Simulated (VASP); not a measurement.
# Hf7ZnHO16 (a cell with a defect) in VASP: further runs

The runs below take Hf7ZnHO16 (a cell with a defect) through electric field gradients, with PBE.

All numbers are computed with VASP 6.6.1; they aren't measurements. Logs are shortened: lines on timing, memory, paths and dates and some standing lists are left out, and cuts for length are marked.

## 1. The cell of the first run

The cell holds a defect, 25 atoms: a = 7.471 Å, b = 6.784 Å, c = 7.336 Å, α = 63.75°, β = 65.72°, γ = 61.72°.

## 2. Electric field gradients, PBE, collinear spin

File INCAR:

```
  ALGO = Normal
  EDIFF = 1E-8
  ENCUT = 520
  GGA = PE
  GGA_COMPAT = False
  ISIF = 2
  ISMEAR = 0
  ISPIN = 2
  LASPH = True
  LCHARG = False
  LEFG = True
  LMAXMIX = 4
  LORBIT = 11
  LREAL = False
  LWAVE = False
  MAGMOM = -0.01 0 0 0 0 0 0 0.03 0 0.01 0.01 0.03 0.04 0.01 0.02 0.01 0.05 0 0.04 0.19 0.11 0.23 0.21 0.09 0
  NBANDS = 112
  NELM = 200
  NUPDOWN = 1.0
  PREC = Accurate
  SIGMA = 0.01
```

File KPOINTS:

```
Automatic mesh
0
Gamma
  1 1 1
  0.25 0.25 0.25
```

File POSCAR:

```
Hf7ZnHO16
1.0
   -0.8929106187      5.2124939765      5.2775973300
    4.2687115496      0.0000000000      5.2725637241
    5.1616221682      5.2124939765     -0.0050336059
Hf Zn O H
7 1 16 1
Direct
    0.4478412240      0.2676148202      0.0110732391
    0.9498702682      0.7750337007      0.5044991338
    0.0255849173      0.7746119761      0.9356262726
    0.5225736531      0.2777305218      0.4380561598
    0.0810587214      0.2190122975      0.4740387204
    0.5573053836      0.7417777463      0.9695528065
    0.9931228732      0.2259634991      0.0461078642
    0.4746888530      0.7207781054      0.5280653493
    0.1324760816      0.8493531991      0.5993027012
    0.6480690079      0.3418059111      0.0894731138
    0.1118189152      0.4177684932      0.1321696873
    0.6307827063      0.9289454385      0.6365141090
    0.3631185089      0.6607363237      0.8913468047
    0.8795003445      0.1611347182      0.3768458685
    0.4060087489      0.0881224240      0.3586712707
    0.9039055153      0.5819108908      0.8565149459
    0.3052108972      0.0315049219      0.0391130817
    0.8067360274      0.5263608039      0.5461252286
    0.0414487681      0.1314341823      0.7931090139
    0.5544983190      0.6154514457      0.2848276470
    0.2051358349      0.4676134974      0.4592493809
    0.7042874446      0.9700648973      0.9570112621
    0.4769038059      0.3607428613      0.6970730715
    0.9629226794      0.8726060201      0.1908987662
    0.7742475010      0.4465113046      0.6971995015
```

Potentials or basis: VASP PAW PBE potentials, release 64 (Hf_pv, Zn, O, H).

Run with:

```console
cat potpaw_PBE.64/Hf_pv/POTCAR potpaw_PBE.64/Zn/POTCAR potpaw_PBE.64/O/POTCAR potpaw_PBE.64/H/POTCAR > POTCAR
mpirun -np 1 vasp_std > vasp.out
```

OUTCAR:

```text
EDIFF = 1E-8
   ENCUT = 520
   GGA = PE
   ISIF = 2
   ISMEAR = 0
   ISPIN = 2
   LASPH = True
   LORBIT = 11
   LREAL = False
   NELM = 200
   NUPDOWN = 1.0
   PREC = Accurate

 ion  position               nearest neighbor table
   1  0.448  0.268  0.011-  23 2.05  22 2.08  10 2.12  11 2.16  17 2.21  15 2.25  13 2.25   5 3.37
                             6 3.39   3 3.40   4 3.43   7 3.44   6 3.54
   2  0.950  0.775  0.504-  24 2.07   9 2.08  12 2.09  21 2.10  14 2.22  18 2.25  16 2.28   4 3.40
                             7 3.42   3 3.43   6 3.47   5 3.48   5 3.51
   3  0.026  0.775  0.936-  24 2.06  22 2.10  11 2.13   9 2.15  13 2.18  19 2.21  16 2.26   7 3.38
                             1 3.40   5 3.42   2 3.43   8 3.45   6 3.51   7 3.55
   4  0.523  0.278  0.438-  23 2.07  21 2.07  12 2.12  20 2.14  15 2.21  10 2.24  14 2.30   8 3.18
                             5 3.40   2 3.40   1 3.43   7 3.49   6 3.50
   5  0.081  0.219  0.474-  19 2.07  15 2.08   9 2.15  14 2.15  18 2.21  21 2.23  11 2.23   8 3.25
                             1 3.37   4 3.40   3 3.42   7 3.44   2 3.48   2 3.51
   6  0.557  0.742  0.970-  17 2.06  20 2.08  13 2.11  12 2.17  16 2.22  22 2.24  10 2.29   1 3.39
                             2 3.47   7 3.48   4 3.50   3 3.51   1 3.54
   7  0.993  0.226  0.046-  17 2.06  19 2.07  16 2.12  14 2.13  24 2.23  10 2.23  11 2.27   3 3.38
                             2 3.42   1 3.44   5 3.44   6 3.48   4 3.49   3 3.55
   8  0.475  0.721  0.528-  20 1.97  15 2.14   9 2.18  23 2.19  18 2.22  13 2.34   4 3.18   5 3.25
                             3 3.45
   9  0.132  0.849  0.599-   2 2.08   5 2.15   3 2.15   8 2.18
  10  0.648  0.342  0.089-   1 2.12   7 2.23   4 2.24   6 2.29
  11  0.112  0.418  0.132-   3 2.13   1 2.16   5 2.23   7 2.27
  12  0.631  0.929  0.637-   2 2.09   4 2.12   6 2.17
  13  0.363  0.661  0.891-   6 2.11   3 2.18   1 2.25   8 2.34
  14  0.880  0.161  0.377-   7 2.13   5 2.15   2 2.22   4 2.30
  15  0.406  0.088  0.359-   5 2.08   8 2.14   4 2.21   1 2.25
  16  0.904  0.582  0.857-   7 2.12   6 2.22   3 2.26   2 2.28
  17  0.305  0.032  0.039-   7 2.06   6 2.06   1 2.21
  18  0.807  0.526  0.546-  25 0.98   5 2.21   8 2.22   2 2.25
  19  0.041  0.131  0.793-   7 2.07   5 2.07   3 2.21
  20  0.554  0.615  0.285-   8 1.97   6 2.08   4 2.14
  21  0.205  0.468  0.459-   4 2.07   2 2.10   5 2.23
  22  0.704  0.970  0.957-   1 2.08   3 2.10   6 2.24
  23  0.477  0.361  0.697-   1 2.05   4 2.07   8 2.19
  24  0.963  0.873  0.191-   3 2.06   2 2.07   7 2.23
  25  0.774  0.447  0.697-  18 0.98

  LATTYP: Found a base centered monoclinic cell.
 ALAT       =    10.3232492453
 B/A-ratio  =     1.0098552990
 C/A-ratio  =     0.6571515134
 COS(beta)  =    -0.6284796799

  Lattice vectors:

 A1 = (  -5.1616221683,   5.2124939765,   0.0050336059)
 A2 = (  -5.1616221682,  -5.2124939765,   0.0050336059)
 A3 = (   4.2687115496,   0.0000000000,   5.2725637241)

Analysis of symmetry for initial positions (statically):
=====================================================================
 Subroutine PRICEL returns:
 Original cell was already a primitive cell.

 Routine SETGRP: Setting up the symmetry group for a
 base centered monoclinic supercell.

 Subroutine GETGRP returns: Found  1 space group operations
 (whereof  1 operations were pure point group operations)
 out of a pool of  4 trial point group operations.

The static configuration has the point symmetry C_1 .

Analysis of symmetry for dynamics (positions and initial velocities):
=====================================================================
 Subroutine PRICEL returns:
 Original cell was already a primitive cell.

 Routine SETGRP: Setting up the symmetry group for a
 base centered monoclinic supercell.

 Subroutine GETGRP returns: Found  1 space group operations
 (whereof  1 operations were pure point group operations)
 out of a pool of  4 trial point group operations.

The dynamic configuration has the point symmetry C_1 .

Analysis of structural, dynamic, and magnetic symmetry:
=====================================================================
 Subroutine PRICEL returns:
 Original cell was already a primitive cell.

 Routine SETGRP: Setting up the symmetry group for a
 base centered monoclinic supercell.

[... 173 lines left out ...]

  energy without entropy =     -230.27334328  energy(sigma->0) =     -230.27334328

 E-fermi :   2.6319     XC(G=0): -11.2450

 val. band max:        2.5484390444   @ k =   0.2500   0.2500   0.2500
 cond. band min:       2.6841028233   @ k =   0.0000  -0.2500  -0.0000
 fundamental gap:      0.1356637789
 Fermi energy:         2.4955845694

 spin component 1

 k-point     1 :       0.2500    0.2500    0.2500
  band No.  band energies     occupation
      1     -27.0408      1.00000
      2     -26.9692      1.00000
      3     -26.9393      1.00000
      4     -26.9176      1.00000
      5     -26.8836      1.00000
      6     -26.8359      1.00000
[... 197 lines left out ...]
    100       8.3890      0.00000
    101       8.4920      0.00000
 Fermi energy:         2.6319475849

 spin component 2

 k-point     1 :       0.2500    0.2500    0.2500
  band No.  band energies     occupation
      1     -27.0425      1.00000
      2     -26.9707      1.00000
      3     -26.9409      1.00000
      4     -26.9198      1.00000
      5     -26.8863      1.00000
      6     -26.8394      1.00000
[... 197 lines left out ...]
    100       8.3969      0.00000
    101       8.5101      0.00000
 [bands above 101 left out]

------------------------ aborting loop because EDIFF is reached ----------------------------------------

  FORCE on cell =-STRESS in cart. coord.  units (eV):
  Direction    XX          YY          ZZ          XY          YZ          ZX
  --------------------------------------------------------------------------------------
  -------------------------------------------------------------------------------------
  Total       -1.6057050     -4.5124618     -5.1616769     -0.4316740      1.8667582      0.6602487
  in kB       -9.0604543    -25.4623077    -29.1256102     -2.4357917     10.5334901      3.7255616
  external PRESSURE =     -21.2161241 kB  Pullay stress =       0.0000000 kB

 VOLUME and BASIS-vectors are now :
 -----------------------------------------------------------------------------
  energy-cutoff  :      520.00
  volume of cell :      283.94
      direct lattice vectors                 reciprocal lattice vectors
    -0.892910619  5.212493977  5.277597330    -0.096792351  0.095923372  0.078363895
     4.268711550  0.000000000  5.272563724     0.096977163 -0.095923372  0.111147536
     5.161622168  5.212493977 -0.005033606     0.096792351  0.095923372 -0.078363895

 POSITION                                       TOTAL-FORCE (eV/Angst)
 -----------------------------------------------------------------------------------
      0.79964      2.39209      3.77449        -0.108052      0.021100      0.081435
      5.06428      7.58089      9.09691        -0.106136     -0.028377      0.003301
      8.11310      5.01031      4.21451         0.127848     -0.021428      0.125811
      2.98002      5.00728      4.22008        -0.001424      0.043239      0.045025
      3.30933      2.89344      1.58017         0.112711      0.086623      0.052686
      7.67328      7.95874      6.84742         0.034631      0.061980      0.119255
[... 17 lines left out ...]
      3.85045      6.01429      9.68183         0.007845      0.090471      0.011429
      4.81337      7.66991      6.43692         0.047550      0.074461     -0.057307
 -----------------------------------------------------------------------------------
    total drift:                                0.001627      0.000177      0.000183

  FREE ENERGIE OF THE ION-ELECTRON SYSTEM (eV)
  ---------------------------------------------------
  free  energy   TOTEN  =      -230.2733432796 eV

  energy  without entropy=     -230.2733432796  energy(sigma->0) =     -230.27334328

 Electric field gradients (V/A^2)
---------------------------------------------------------------------
 ion       V_xx      V_yy      V_zz      V_xy      V_xz      V_yz
---------------------------------------------------------------------
   1     -15.572   -59.885    75.457     9.534   -23.638   -17.048
   2     -64.429   -55.884   120.312    45.858   -43.559   -37.108
   3     -14.767   -75.799    90.566   -16.581   -16.448     5.461
   4      29.383   -62.780    33.397    -8.380  -107.068    44.148
   5      27.554   -37.776    10.222    -0.437   -18.317   -10.145
   6      29.430   -84.519    55.089   -32.544   -10.144     7.445
[... 17 lines left out ...]
  24      -5.049     6.834    -1.785     3.786    -5.383     2.839
  25      -4.665     2.444     2.221    18.055   -18.314   -23.154
---------------------------------------------------------------------

 Electric field gradients after diagonalization (V/A^2)
 (convention: |V_zz| > |V_xx| > |V_yy|)
----------------------------------------------------------------------
 ion       V_xx      V_yy      V_zz     asymmetry (V_yy - V_xx)/ V_zz
----------------------------------------------------------------------
   1     -62.995   -20.706    83.701       0.505
   2    -106.483   -34.781   141.264       0.508
   3     -80.022   -13.426    93.448       0.713
   4     -97.387   -47.897   145.284       0.341
   5      39.491     0.610   -40.101       0.970
   6      61.167    32.134   -93.302       0.311
[... 17 lines left out ...]
  24       8.138     2.208   -10.346       0.573
  25     -20.853   -19.367    40.221       0.037
----------------------------------------------------------------------

           NMR quadrupolar parameters

 Cq : quadrupolar parameter    Cq=e*Q*V_zz/h
 eta: asymmetry parameters     (V_yy - V_xx)/ V_zz
 Q  : nuclear electric quadrupole moment in mb (millibarn)
----------------------------------------------------------------------
 ion       Cq(MHz)       eta       Q (mb)
----------------------------------------------------------------------
   1       0.202       0.505       1.000
   2       0.342       0.508       1.000
   3       0.226       0.713       1.000
   4       0.351       0.341       1.000
   5      -0.097       0.970       1.000
   6      -0.226       0.311       1.000
[... 17 lines left out ...]
  24      -0.025       0.573       1.000
  25       0.097       0.037       1.000
----------------------------------------------------------------------

 total charge

# of ion       s       p       d       tot
------------------------------------------
    1        0.311   6.606   1.463   8.380
    2        0.312   6.608   1.470   8.390
    3        0.308   6.598   1.428   8.335
    4        0.308   6.591   1.444   8.342
    5        0.310   6.597   1.448   8.355
    6        0.308   6.593   1.428   8.329
[... 17 lines left out ...]
   24        1.563   3.510   0.000   5.073
   25        0.618   0.127   0.000   0.745
--------------------------------------------------
tot         28.147 102.921  20.012 151.081

 magnetization (x)

# of ion       s       p       d       tot
------------------------------------------
    1       -0.001  -0.002  -0.013  -0.016
    2       -0.000  -0.001  -0.004  -0.005
    3       -0.001  -0.001  -0.008  -0.010
    4       -0.001  -0.002  -0.011  -0.013
    5       -0.000  -0.000  -0.002  -0.003
    6       -0.001  -0.001  -0.009  -0.011
[... 17 lines left out ...]
   24        0.001   0.067   0.000   0.069
   25        0.000   0.000   0.000   0.000
--------------------------------------------------
tot          0.006   0.848  -0.022   0.832
```

Run time: 11 min. Hardware: 1 thread of Intel Xeon 8259CL, shared host; peak memory 0.57 GiB.

Results:

```yaml
Free_energy: -230.2733 eV
Pressure: -2.1 GPa
Largest_force: 0.227 eV/Å
Net_moment: 1.00 μB per cell
Site_moments: Hf -0.02, -0.01, -0.00 (each value once); Zn +0.02; O +0.01, +0.00, +0.02, +0.04, +0.03, +0.17, +0.08, +0.18, +0.07 (each value once); H +0.00 μB
Largest_electric_field_gradient_by_atom: Hf +83.7, +141.3, +93.4, +145.3, -40.1, -93.3, +130.9; Zn +29.8; O +19.9, -12.6, +13.0, -29.0, +16.7, +15.5, +18.3, +8.0, -11.0, +106.0, +10.5, +53.6, -9.0, +43.0, +40.2, -10.3; H +40.2 V/Å²
Valence_electrons_inside_the_program's_atomic_spheres: Hf 8.38, 8.39, 8.34, 8.36, 8.33 (each value once); Zn 10.61; O 5.10, 5.08, 5.05, 5.06, 5.09, 5.15, 5.03, 5.07, 5.04 (each value once); H 0.74
```

Forces on the atoms (eV/Å):
```
Hf  -0.108  0.021  0.081
Hf  -0.106 -0.028  0.003
Hf   0.128 -0.021  0.126
Hf  -0.001  0.043  0.045
Hf   0.113  0.087  0.053
Hf   0.035  0.062  0.119
Hf  -0.063 -0.007 -0.131
Zn   0.053  0.074  0.041
O    0.159 -0.102 -0.058
O   -0.009 -0.024 -0.035
O   -0.111  0.026  0.021
O   -0.039 -0.033 -0.026
O    0.061  0.098 -0.048
O   -0.021  0.005  0.098
O    0.110 -0.150 -0.012
O    0.089 -0.003  0.014
O   -0.008  0.065  0.075
O   -0.123  0.024  0.102
O   -0.051 -0.037 -0.035
O   -0.135 -0.157 -0.093
O   -0.048 -0.010 -0.063
O    0.022 -0.081 -0.075
O    0.000 -0.016 -0.156
O    0.008  0.090  0.011
H    0.048  0.074 -0.057
```

Electric field gradients, principal values (V/Å²):
```tsv
atom	least	middle	greatest (by size)
1 Hf	-20.706	-62.995	83.701
2 Hf	-34.781	-106.483	141.264
3 Hf	-13.426	-80.022	93.448
4 Hf	-47.897	-97.387	145.284
5 Hf	0.610	39.491	-40.101
6 Hf	32.134	61.167	-93.302
7 Hf	-14.736	-116.161	130.898
8 Zn	-2.928	-26.844	29.772
9 O	-7.729	-12.124	19.853
10 O	2.075	10.477	-12.552
11 O	-2.729	-10.258	12.987
12 O	6.577	22.449	-29.026
13 O	-4.109	-12.601	16.710
14 O	-1.262	-14.228	15.490
15 O	-5.437	-12.868	18.305
16 O	-2.591	-5.378	7.969
17 O	3.448	7.543	-10.991
18 O	-37.967	-67.997	105.964
19 O	-1.065	-9.444	10.510
20 O	-21.988	-31.576	53.564
21 O	0.139	8.824	-8.963
22 O	-11.529	-31.479	43.008
23 O	-15.743	-24.466	40.208
24 O	2.208	8.138	-10.346
25 H	-19.367	-20.853	40.221
```

Caveat: the k points lie up to 0.55 Å⁻¹ apart; without QUAD_EFG the Cq values of the log hold for a quadrupole moment of 1 mb, not for the nuclei; spin-orbit coupling is left out, which moves the levels of the heavy elements; the total moment is fixed, so each spin has its own Fermi level and the state may be an excited one.

(Continued in part 2 of 2.)
